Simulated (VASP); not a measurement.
## A few sheets of TiTe2: what the settings do to the work function

Aim: find which settings matter for a slab model of a few sheets of TiTe2, and what they cost.

Program: VASP 6.6.1. Level of theory: LDA, no spin polarisation; plane waves and PAW (Te, Ti), in the first sound run; inputs show where later runs differ. Results are calculated unless marked as measured.

## (1) The structure

The cell holds 6 atoms: 4 Te and 2 Ti. Cell: a = 3.777 Å, b = 3.777 Å, c = 24.913 Å, α = 90.0°, β = 90.0°, γ = 120.0°. It derives from TiTe2. a few sheets cut from a layered arrangement of the crystal. Vacuum lies along c.

Structure file:

```
Te Ti
1.0
     3.77700    0.00000    0.00000
    -1.88850    3.27098    0.00000
     0.00000    0.00000   24.91335
Te Ti
4 2
Direct
  0.66667 0.33333 0.69896
  0.33333 0.66667 0.56187
  0.66667 0.33333 0.43813
  0.33333 0.66667 0.30104
  0.00000 0.00000 0.63041
  0.00000 0.00000 0.36959
```

## (2) The base run

The base run sets the number that all others are held against.

Input file INCAR:

```
SYSTEM = TiTe2
PREC = Normal
ENCUT = 350
EDIFF = 1E-06
NELM = 120
ISMEAR = 0
SIGMA = 0.05
LREAL = .FALSE.
ALGO = Normal
GGA = CA
NBANDS = 22
LASPH = .TRUE.
LORBIT = 11
LWAVE = .FALSE.
LCHARG = .FALSE.
KPAR = 4
IDIPOL = 3
LDIPOL = .TRUE.
DIPOL = 0.5 0.5 0.5
LVHAR = .TRUE.
LVACPOTAV = .TRUE.
NEDOS = 1500
```

Input file POSCAR:

```
TiTe2
1.0
    3.7770000000      0.0000000000      0.0000000000
   -1.8885000000      3.2709779500      0.0000000000
    0.0000000000      0.0000000000     24.9133488000
Te Ti
4 2
Direct
    0.6666666670      0.3333333330      0.6989565690
    0.3333333330      0.6666666670      0.5618674600
    0.6666666670      0.3333333330      0.4381325400
    0.3333333330      0.6666666670      0.3010434310
    0.0000000000      0.0000000000      0.6304120140
    0.0000000000      0.0000000000      0.3695879860
```

Input file KPOINTS:

```
Automatic mesh
0
Gamma
9 9 1
0 0 0
```

PAW data sets: Te and Ti (PBE family, release 64).

On the command line:

```bash
$ mpirun -np 4 vasp_std
```

Planned after this: another mesh, mesh points along a 3, k-mesh 3×3×1; another mesh, mesh points along a 6, k-mesh 6×6×1; another mesh, mesh points along a 12, k-mesh 12×12×1; side by side; another vacuum, vacuum width 5; another vacuum, vacuum width 8; another vacuum, vacuum width 24; comparing the runs; A lower cutoff, ENCUT 210; A lower cutoff, ENCUT 280; another smearing width, SIGMA 0.02; another smearing width, SIGMA 0.4; another level, functional PBE, disp none; another level, functional PBEsol, disp none; another level, functional RPBE, disp none; another level, functional optB88-vdW, disp nonlocal; another level, functional r2SCAN, disp none; with spin orbit coupling; cost and result by level; all runs together.

Q: Predict the highest filled level below the vacuum.

The base run puts the highest filled level 5.23 eV below the vacuum at the upper face. Among the meshes tried the largest shift is 0.06 eV (mesh 6 x 6, at 0.78 times the cost). The vacuum widths shift it by about 0.01 eV or less. The lower cutoffs shift it by about 0.01 eV or less. Among the smearing widths the largest shift is -0.02 eV (smearing 0.4 eV, at 1 times the cost). With vacuum 5 A and vacuum 8 A no flat vacuum forms, so no level is given there, and the line on vacuum widths holds for the others alone. The functionals span 0.39 eV, from RPBE to LDA. The program warns that it found no field-free region at its default tolerance, also in runs whose level could not be checked against a flat part of the potential; that adds doubt to those levels. The thickness of the slab was not varied, and the small cell can't reconstruct.

* highest filled level below the vacuum: 5.23 eV

Costs come from a shared host, and the base run also writes a finer density of states, so small ratios mean little. All runs hold the atoms as cut and share one family of PAW data sets, so relaxation and each functional's own lattice are left out.

Measured cost of this study's runs, whether or not they are used above (VASP, SCF, TiTe2, 6 atoms), all on 4 MPI ranks of Intel Xeon 6975P-C (Granite Rapids), shared host:

| level | k-mesh | cutoff | runs | wall time |
| --- | --- | --- | --- | --- |
| LDA | 9×9×1 | 350 eV | 6 | 3.6 to 10 s each |
| LDA | 3×3×1 | 350 eV | 1 | 3.2 s |
| LDA | 6×6×1 | 350 eV | 1 | 5.8 s |
| LDA | 12×12×1 | 350 eV | 1 | 10 s |
| LDA | 9×9×1 | 210 eV | 1 | 4.2 s |
| LDA | 9×9×1 | 280 eV | 1 | 5.2 s |
| PBE | 9×9×1 | 350 eV | 1 | 9.8 s |
| PBEsol | 9×9×1 | 350 eV | 1 | 9.8 s |
| RPBE | 9×9×1 | 350 eV | 1 | 9.8 s |
| optB88-vdW | 9×9×1 | 350 eV | 1 | 71 s |
| r2SCAN | 9×9×1 | 350 eV | 1 | 29 s |
| LDA, spin-orbit | 9×9×1 | 350 eV | 1 | 32 s |

[Lines on the potential files, build, host, timing and source positions are cut from VASP's logs without a mark.]

[Logs are printed without paths, hosts, clocks, repeated set-up lines and the standing remarks that a program may print on its own settings, such as how far it seeks lower states.]

[Hosts, paths, dates, database ids (printed as entryN), source tags and the programs' standing remarks are cut or masked in the printed files.]

[Runs that stopped without an error message from VASP are left out.]

[In band tables of VASP the shares of atoms and orbitals are scaled to a sum of 1 inside the atoms' spheres.]
